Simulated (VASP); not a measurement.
# Cu2IBr in VASP: notebook

Runs on Cu2IBr. Level: PBE. Tasks: single point, molecular dynamics.

Program: VASP 6.6.1. These are calculated values, not measurements. Logs are shortened: lines on timing, memory, paths and dates and some standing lists are left out, and cuts for length are marked.

**1. The cell of the first run**

The typed cell holds 8 atoms: a = 6.780 Å, b = 6.780 Å, c = 13.560 Å, α = 33.76°, β = 33.76°, γ = 33.76°.

**2. Single point, PBE**

The input, INCAR:

```
SYSTEM = Cu2IBr
  PREC = Accurate
  ENCUT = 520
  EDIFF = 1E-6
  ISMEAR = 0
  SIGMA = 0.01
  LREAL = .False.
  LASPH = .True.
  NELM = 120
  ALGO = Normal
  ISIF = 2
  LWAVE = .False.
  LCHARG = .False.
  GGA = PE
  NBANDS = 46
  GGA_COMPAT = .False.
```

The input, KPOINTS:

```
Automatic mesh
0
Gamma
  3 3 2
  0 0 0
```

The input, POSCAR:

```
Cu2IBr
1.0
    1.9685310000      1.1365320000      6.3876250000
   -1.9685310000      1.1365320000      6.3876250000
    0.0000000000     -4.5461280000     12.7752500000
Cu I Br
4 2 2
Direct
    0.7558379265      0.7518527213      0.3722556134
    0.2335954663      0.2585038879      0.1280451547
    0.7619343422      0.7498634121      0.8703407659
    0.2460950623      0.2506918911      0.6280294505
   -0.0019292283     -0.0011723187      0.0017603976
    0.0060337572     -0.0099863105      0.5009198590
    0.5049651197      0.5018221669      0.2446486259
    0.4905333835      0.5072219700      0.7521516964
```

Potentials or basis: VASP PAW PBE potentials, release 64 (Cu, I, Br).

The run is started by

```console
$ cat potpaw_PBE.64/Cu/POTCAR potpaw_PBE.64/I/POTCAR potpaw_PBE.64/Br/POTCAR > POTCAR
$ mpirun -np 1 vasp_std > vasp.out
```

OUTCAR:

```text
SYSTEM = Cu2IBr
   PREC = Accurate
   ENCUT = 520
   EDIFF = 1E-6
   ISMEAR = 0
   LREAL = .False.
   LASPH = .True.
   NELM = 120
   ISIF = 2
   GGA = PE

 ion  position               nearest neighbor table
   1  0.756  0.752  0.372-   5 2.76   7 2.76   7 2.76   6 2.79   6 2.82
   2  0.234  0.259  0.128-   7 2.72   5 2.76   6 2.77   8 2.77   5 2.82
   3  0.762  0.750  0.870-   8 2.72   7 2.76   6 2.76   5 2.79   5 2.82
   4  0.246  0.251  0.628-   6 2.73   8 2.76   5 2.76   6 2.79
   5  0.998  0.999  0.002-   2 2.76   1 2.76   4 2.76   3 2.79   3 2.82   2 2.82
   6  0.006  0.990  0.501-   4 2.73   3 2.76   2 2.77   1 2.79   4 2.79   1 2.82
   7  0.505  0.502  0.245-   2 2.72   3 2.76   1 2.76   1 2.76
   8  0.491  0.507  0.752-   3 2.72   4 2.76   2 2.77

  LATTYP: Found a base centered monoclinic cell.
 ALAT       =    12.9758942856
 B/A-ratio  =     0.3034135385
 C/A-ratio  =     0.5255277093
 COS(beta)  =    -0.1751759031

  Lattice vectors:

 A1 = (   1.9685310000,   1.1365320000,   6.3876250000)
 A2 = (  -1.9685310000,   1.1365320000,   6.3876250000)
 A3 = (   0.0000000000,  -6.8191920000,   0.0000000000)

Analysis of symmetry for initial positions (statically):
=====================================================================
 Subroutine PRICEL returns:
 Original cell was already a primitive cell.

 Routine SETGRP: Setting up the symmetry group for a
 base centered monoclinic supercell.

 Subroutine GETGRP returns: Found  1 space group operations
 (whereof  1 operations were pure point group operations)
 out of a pool of  4 trial point group operations.

The static configuration has the point symmetry C_1 .

Analysis of symmetry for dynamics (positions and initial velocities):
=====================================================================
 Subroutine PRICEL returns:
 Original cell was already a primitive cell.

 Routine SETGRP: Setting up the symmetry group for a
 base centered monoclinic supercell.

 Subroutine GETGRP returns: Found  1 space group operations
 (whereof  1 operations were pure point group operations)
 out of a pool of  4 trial point group operations.

The dynamic configuration has the point symmetry C_1 .

 Subroutine INISYM returns: Found  1 space group operations
 (whereof  1 operations are pure point group operations),
 and found     1 'primitive' translations

----------------------------------------------------------------------------------------

                                     Primitive cell

  volume of cell :     171.4923

  direct lattice vectors                    reciprocal lattice vectors
     1.968531000  1.136532000  6.387625000     0.253996508  0.146644940  0.052184236
    -1.968531000  1.136532000  6.387625000    -0.253996508  0.146644940  0.052184236
     0.000000000 -4.546128000 12.775250000     0.000000000 -0.146644940  0.026092118

  length of vectors
     6.780012716  6.780012716 13.560025529     0.297896222  0.297896222  0.148948102

  position of ions in fractional coordinates (direct lattice)
     0.755837926  0.751852721  0.372255613
     0.233595466  0.258503888  0.128045155
     0.761934342  0.749863412  0.870340766
     0.246095062  0.250691891  0.628029451
     0.998070772  0.998827681  0.001760398
     0.006033757  0.990013690  0.500919859
     0.504965120  0.501822167  0.244648626
     0.490533384  0.507221970  0.752151696

  ion indices of the primitive-cell ions
   primitive index   ion index
                 1           1
                 2           2
                 3           3
                 4           4
                 5           5
                 6           6
                 7           7
                 8           8

----------------------------------------------------------------------------------------

 KPOINTS: Automatic mesh

Automatic generation of k-mesh.
 Grid dimensions read from file:
 generate k-points for:    3    3    2

 Generating k-lattice:

  Cartesian coordinates                     Fractional coordinates (reciprocal lattice)
     0.084665503  0.048881647  0.017394745     0.333333333 -0.000000000  0.000000000
    -0.084665503  0.048881647  0.017394745    -0.000000000  0.333333333  0.000000000
     0.000000000 -0.073322470  0.013046059     0.000000000  0.000000000  0.500000000

  Length of vectors
     0.099298741  0.099298741  0.074474051

  Shift w.r.t. Gamma in fractional coordinates (k-lattice)
     0.000000000  0.000000000  0.000000000

 Subroutine IBZKPT returns following result:
 ===========================================

 Found     10 irreducible k-points:

 Following reciprocal coordinates:
            Coordinates               Weight
  0.000000  0.000000  0.000000      1.000000
  0.333333  0.000000  0.000000      2.000000
  0.000000 -0.333333 -0.000000      2.000000
  0.333333  0.333333  0.000000      2.000000
 -0.333333  0.333333  0.000000      2.000000
  0.000000  0.000000  0.500000      1.000000
  0.333333  0.000000  0.500000      2.000000
  0.000000 -0.333333  0.500000      2.000000
  0.333333  0.333333  0.500000      2.000000
 -0.333333  0.333333  0.500000      2.000000
   k-points           NKPTS =     10   k-points in BZ     NKDIM =     10   number of bands    NBANDS=     46
   number of dos      NEDOS =    301   number of ions     NIONS =      8
   total plane-waves  NPLWV = 270000
   dimension x,y,z NGX =    50 NGY =   50 NGZ =  108
   dimension x,y,z NGXF=   100 NGYF=  100 NGZF=  216
   ions per type =               4   2   2
   NGX,Y,Z   is equivalent  to a cutoff of  12.26, 12.26, 13.24 a.u.
   NGXF,Y,Z  is equivalent  to a cutoff of  24.52, 24.52, 26.48 a.u.
 SYSTEM =  Cu2IBr
   PREC   = accura    normal or accurate (medium, high low for compatibility)
   ISTART =      0    job   : 0-new  1-cont  2-samecut
   ICHARG =      2    charge: 1-file 2-atom 10-const
   ISPIN  =      1    spin polarized calculation?
   LNONCOLLINEAR =      F non collinear calculations
   LSORBIT =      F    spin-orbit coupling
   LASPH  =      T    aspherical Exc in radial PAW
   ENCUT  =  520.0 eV  38.22 Ry    6.18 a.u.  12.61 12.61 25.21*2*pi/ulx,y,z
   NELM   =    120;   NELMIN=  2; NELMDL= -5     # of ELM steps
   EDIFF  = 0.1E-05   stopping-criterion for ELM
   LREAL  =      F    real-space projection
   EDIFFG = 0.1E-04   stopping-criterion for IOM
   NSW    =      0    number of steps for IOM
   IBRION =     -1    ionic relax: 0-MD 1-quasi-New 2-CG
   NFREE  =      0    steps in history (QN), initial steepest desc. (CG)
   ISIF   =      2    stress and relaxation
   ISYM   =      2    0-nonsym 1-usesym 2-fastsym
   POTIM  = 0.5000    time-step for ionic-motion
   TEBEG  =    0.0;   TEEND  =   0.0 temperature during run
   PSTRESS=    0.0 pullay stress
   NELECT =      72.0000    total number of electrons
   NUPDOWN=      -1.0000    fix difference up-down
   EMIN   =  10.00;   EMAX   =-10.00  energy-range for DOS
   EFERMI =   0.00;   METHOD = LEGACY
   ISMEAR =     0;   SIGMA  =   0.01  broadening in eV -4-tet -1-fermi 0-gaus
   EFERMI_NEDOS =   21; number of points for ismear=-14 and -15
   IALGO  =     38    algorithm
   IMIX   =      4    mixing-type and parameters
     AMIX     =   0.40;   BMIX     =  1.00
     AMIX_MAG =   1.60;   BMIX_MAG =  1.00
  volume/ion in A,a.u.               =      21.44       144.66
  Fermi-wavevector in a.u.,A,eV,Ry     =   1.225850  2.316521 20.445599  1.502709
  Thomas-Fermi vector in A             =   2.360873
   LORBIT       =      0    0 simple, 1 ext, 2 COOP (PROOUT), +10 PAW based schemes
   GGA     = PE    functional components
   LHFCALC =     F    Hartree Fock is set to
   AEXX    =    0.0000 exact exchange contribution
   IVDW    =     0    specifies the selected vdW correction
   LEPSILON=     F    determine dielectric tensor
   LRPA    =     F    only Hartree local field effects (RPA)
 non-spin polarized calculation
 Gauss-broadening in eV      SIGMA  =   0.01
  energy-cutoff  :      520.00
  volume of cell :      171.49
 maximum number of plane-waves:      4641
 NGX is ok and might be reduce to    50
   NGX = 25   NGY = 25   NGZ = 51

 number of electron      72.0000007 magnetization

 Free energy of the ion-electron system (eV)
  ---------------------------------------------------
  ext. energy  EPLUGINS =         0.00000000
  ---------------------------------------------------
  free energy    TOTEN  =       -20.98799225 eV

  energy without entropy =      -20.98799225  energy(sigma->0) =      -20.98799225

 E-fermi :   5.7094     XC(G=0): -10.1061

 val. band max:        5.5951571102   @ k =   0.0000   0.0000   0.0000
 cond. band min:       5.8911935852   @ k =   0.3333   0.3333   0.5000
 fundamental gap:      0.2960364750
 Fermi energy:         5.7093609021

 k-point     1 :       0.0000    0.0000    0.0000
  band No.  band energies     occupation
      1     -10.4739      2.00000
      2     -10.0545      2.00000
      3      -8.4877      2.00000
      4      -7.8505      2.00000
      5      -1.0537      2.00000
      6      -0.4979      2.00000
[... 38 lines left out ...]
     45      11.7146      0.00000
     46      12.3368      0.00000

 k-point     2 :       0.3333    0.0000    0.0000
  band No.  band energies     occupation
      1     -10.1629      2.00000
      2     -10.0558      2.00000
      3      -8.0488      2.00000
      4      -7.8427      2.00000
      5      -0.6874      2.00000
      6      -0.0468      2.00000
[... 38 lines left out ...]
     45      11.4043      0.00000
     46      12.2126      0.00000

 k-point     3 :       0.0000   -0.3333   -0.0000
  band No.  band energies     occupation
      1     -10.1644      2.00000
      2     -10.0542      2.00000
      3      -8.0459      2.00000
      4      -7.8457      2.00000
      5      -0.6769      2.00000
      6      -0.0458      2.00000
[... 332 lines left out ...]
     45      11.4410      0.00000
     46      11.7919      0.00000

 k-point    10 :      -0.3333    0.3333    0.5000
  band No.  band energies     occupation
      1     -10.1091      2.00000
      2     -10.0924      2.00000
      3      -7.9960      2.00000
      4      -7.9362      2.00000
      5      -0.6210      2.00000
      6      -0.6074      2.00000
[... 38 lines left out ...]
     45      11.5182      0.00000
     46      11.6078      0.00000

------------------------ aborting loop because EDIFF is reached ----------------------------------------

  FORCE on cell =-STRESS in cart. coord.  units (eV):
  Direction    XX          YY          ZZ          XY          YZ          ZX
  --------------------------------------------------------------------------------------
  -------------------------------------------------------------------------------------
  Total        2.0169873      0.9376967      0.8382107     -0.0780267      0.0610264     -0.0951823
  in kB       18.8438293      8.7604900      7.8310356     -0.7289691      0.5701428     -0.8892462
  external PRESSURE =      11.8117850 kB  Pullay stress =       0.0000000 kB

 VOLUME and BASIS-vectors are now :
 -----------------------------------------------------------------------------
  energy-cutoff  :      520.00
  volume of cell :      171.49
      direct lattice vectors                 reciprocal lattice vectors
     1.968531000  1.136532000  6.387625000     0.253996508  0.146644940  0.052184236
    -1.968531000  1.136532000  6.387625000    -0.253996508  0.146644940  0.052184236
     0.000000000 -4.546128000 12.775250000     0.000000000 -0.146644940  0.026092118

 POSITION                                       TOTAL-FORCE (eV/Angst)
 -----------------------------------------------------------------------------------
      0.00784      0.02122     14.38622        -0.008720      0.004344      0.070604
     -0.04903     -0.02282      4.77915         0.025361      0.011111     -0.055265
      0.02376     -2.23847     20.77562        -0.016378     -0.029471      0.059682
     -0.00905     -2.29049     11.19652         0.032002     -0.026265     -0.090790
     -0.00149      2.26154     12.77793         0.022132     -0.008332     -0.000586
     -1.93700     -1.14521     12.76175         0.001264      0.018448      0.031662
      0.00619      0.03204      9.55643        -0.020951     -0.046945      0.018913
     -0.03285     -2.28540     15.98221        -0.034710      0.077110     -0.034221
 -----------------------------------------------------------------------------------
    total drift:                               -0.000004      0.000284     -0.001877

  FREE ENERGIE OF THE ION-ELECTRON SYSTEM (eV)
  ---------------------------------------------------
  free  energy   TOTEN  =       -20.9879922456 eV

  energy  without entropy=      -20.9879922456  energy(sigma->0) =      -20.98799225
```

Wall time 2.4 min (1 thread of Intel Xeon 6975P-C (Granite Rapids), shared host); peak memory 0.59 GiB.

Results:

| Quantity | Value |
| --- | --- |
| Free energy | -20.9880 eV |
| Pressure | 1.2 GPa |
| Largest force | 0.100 eV/Å |
| Band gap on the k mesh | 0.30 eV |

Forces in eV/Å, atoms in the order of the input:
```
Cu  -0.009  0.004  0.071
Cu   0.025  0.011 -0.055
Cu  -0.016 -0.029  0.060
Cu   0.032 -0.026 -0.091
I    0.022 -0.008 -0.001
I    0.001  0.018  0.032
Br  -0.021 -0.047  0.019
Br  -0.035  0.077 -0.034
```

Caveat: the k points lie up to 0.59 Å⁻¹ apart; semilocal functionals underestimate gaps, and a narrow one can read as zero; spin-orbit coupling is left out, which moves the levels of the heavy elements. A k mesh can miss the band edges.

**3. Single point, PBE**

The input, INCAR:

```
SYSTEM = Cu2IBr
  PREC = Accurate
  ENCUT = 520
  EDIFF = 1E-6
  ISMEAR = 0
  SIGMA = 0.01
  LREAL = .FALSE.
  LASPH = .TRUE.
  NELM = 120
  ALGO = Normal
  ISIF = 2
  LWAVE = .FALSE.
  LCHARG = .FALSE.
  GGA = PE
  NBANDS = 46
  GGA_COMPAT = .FALSE.
```

The input, KPOINTS:

```
Automatic mesh
0
G
  3 3 2
  0 0 0
```

The input, POSCAR:

```
Cu2IBr
1.0
    1.9685310000      1.1365320000      6.3876250000
   -1.9685310000      1.1365320000      6.3876250000
    0.0000000000     -4.5461280000     12.7752500000
Cu I Br
4 2 2
Direct
    0.7607396411      0.7528403497      0.3690466027
    0.2182339259      0.2678582397      0.1315269392
    0.7728214450      0.7488030272      0.8652888578
    0.2431532536      0.2520888508      0.6315674568
   -0.0038256460     -0.0023961537      0.0035297566
    0.0121054477     -0.0199423077      0.5018242244
    0.5097964550      0.5036390717      0.2393832523
    0.4810712271      0.5146688692      0.7541572703
```

Potentials or basis: VASP PAW PBE potentials, release 64 (Cu, I, Br).

The run is started by

```console
$ cat potpaw_PBE.64/Cu/POTCAR potpaw_PBE.64/I/POTCAR potpaw_PBE.64/Br/POTCAR > POTCAR
$ mpirun -np 1 vasp_std > vasp.out
```

Run time: 2.5 min. Hardware: 1 thread of Intel Xeon 6975P-C (Granite Rapids), shared host; peak memory 0.6 GiB.

The run converged. Its results:

* Free energy: -20.9743 eV
* Pressure: 1.3 GPa
* Largest force: 0.176 eV/Å
* Band gap on the k mesh: 0.32 eV

Forces on the atoms (eV/Å):
```
Cu  -0.022 -0.010  0.107
Cu   0.050  0.034 -0.077
Cu  -0.033 -0.079  0.084
Cu   0.080 -0.047 -0.150
I    0.037 -0.011 -0.001
I   -0.003  0.052  0.063
Br  -0.044 -0.090  0.030
Br  -0.064  0.151 -0.056
```

Stress tensor (GPa, compression positive):
```
 1.96 -0.14 -0.17
-0.14  1.13 -0.06
-0.17 -0.06  0.95
```

Levels at points of the mesh, in eV from the valence-band top:
| k point | band 32 | band 33 | band 34 | band 35 | band 36 | band 37 | band 38 | band 39 | band 40 | band 41 |
| --- | --- | --- | --- | --- | --- | --- | --- | --- | --- | --- |
| (0.00, 0.00, 0.00) | -1.13 | -1.09 | -0.91 | -0.02 | 0.00 | 0.40 | 1.55 | 2.19 | 2.90 | 4.81 |
| (0.00, 0.00, 0.50) | -1.30 | -0.95 | -0.92 | -0.53 | -0.51 | 2.44 | 2.47 | 2.67 | 2.84 | 5.18 |

Caveat: the k points lie up to 0.59 Å⁻¹ apart; semilocal functionals underestimate gaps, and a narrow one can read as zero; spin-orbit coupling is left out, which moves the levels of the heavy elements. A k mesh can miss the band edges.

**4. Molecular dynamics, PBE**

The input, INCAR:

```
  PREC = Normal
  ENCUT = 440
  EDIFF = 1E-5
  ISMEAR = 0
  SIGMA = 0.01
  LREAL = False
  LASPH = True
  NELM = 120
  ALGO = Normal
  ISIF = 2
  LWAVE = False
  LCHARG = False
  GGA = PE
  IBRION = 0
  NSW = 15
  POTIM = 2.0
  TEBEG = 500.0
  TEEND = 500.0
  ISYM = 0
  NELMIN = 4
  RANDOM_SEED = 142 0 0
  MDALGO = 1
  ANDERSEN_PROB = 0.0
  GGA_COMPAT = False
  MAXMIX = 40
```

The input, KPOINTS:

```
Automatic mesh
0
Gamma
  3 3 2
```

The input, POSCAR:

```
Cu2IBr
1.0
    1.9685310000      1.1365320000      6.3876250000
   -1.9685310000      1.1365320000      6.3876250000
    0.0000000000     -4.5461280000     12.7752500000
Cu I Br
4 2 2
Direct
    0.7509690000      0.7509690000      0.3754845000
    0.2490310000      0.2490310000      0.1245155000
    0.7509690000      0.7509690000      0.8754845000
    0.2490310000      0.2490310000      0.6245155000
    0.0000000000      0.0000000000      0.0000000000
    0.0000000000      0.0000000000      0.5000000000
    0.5000000000      0.5000000000      0.2500000000
    0.5000000000      0.5000000000      0.7500000000
```

The run is started by

```console
$ cat potpaw_PBE.64/Cu/POTCAR potpaw_PBE.64/I/POTCAR potpaw_PBE.64/Br/POTCAR > POTCAR
$ mpirun -np 1 vasp_std > vasp.out
```

Run time: 4 min. Hardware: 1 thread of Intel Xeon 6975P-C (Granite Rapids), shared host; peak memory 0.39 GiB.

The path:
| step | potential energy change (eV) | largest force (eV/Å) | pressure (GPa) | volume (Å³) | temperature (K) |
| --- | --- | --- | --- | --- | --- |
| 1 | 0.0000 | 0.0377 | 0.88 | 171.49 | 500 |
| 2 | 0.0003 | 0.0486 | 0.95 | 171.49 | 500 |
| 3 | 0.0010 | 0.0597 | 1.01 | 171.49 | 499 |
| 4 | 0.0022 | 0.0810 | 0.84 | 171.49 | 498 |
| 5 | 0.0039 | 0.1094 | 1.04 | 171.49 | 496 |
| 6 | 0.0061 | 0.1359 | 1.00 | 171.49 | 493 |
| 7 | 0.0087 | 0.1639 | 1.10 | 171.49 | 490 |
| 8 | 0.0118 | 0.1911 | 1.15 | 171.49 | 487 |
| 9 | 0.0154 | 0.2181 | 1.16 | 171.49 | 483 |
| 10 | 0.0193 | 0.2457 | 1.18 | 171.49 | 479 |
| 11 | 0.0237 | 0.2733 | 1.20 | 171.49 | 474 |
| 12 | 0.0285 | 0.3000 | 1.32 | 171.49 | 469 |
| 13 | 0.0337 | 0.3264 | 1.33 | 171.49 | 463 |
| 14 | 0.0393 | 0.3537 | 1.40 | 171.49 | 457 |
| 15 | 0.0452 | 0.3796 | 1.45 | 171.49 | 450 |

Caveat: the k points lie up to 0.59 Å⁻¹ apart; spin-orbit coupling is left out, which moves the levels of the heavy elements.

**5. Summary**

```csv
task,cell,cutoff (eV),gap on the mesh (eV),pressure (GPa),largest force (eV/Å)
single point,"as given, atomic positions A",520,0.30,1.2,0.10
single point,"as given, atomic positions B",520,0.32,1.3,0.18
molecular dynamics,"as given, atomic positions C",440,-,-,-
```

Alike in all rows: level PBE; potentials or basis VASP PAW PBE potentials, release 64 (Cu, I, Br); no spin polarisation; k mesh 3 × 3 × 2; smearing gaussian 0.01 eV.

Caveats: all runs use coarse meshes; spin-orbit coupling is left out, which moves the levels of the heavy elements; semilocal functionals underestimate gaps, and a narrow one can read as zero (at least some runs).

Total energies depend on the potentials used, so only differences within one code and one set of settings carry meaning.
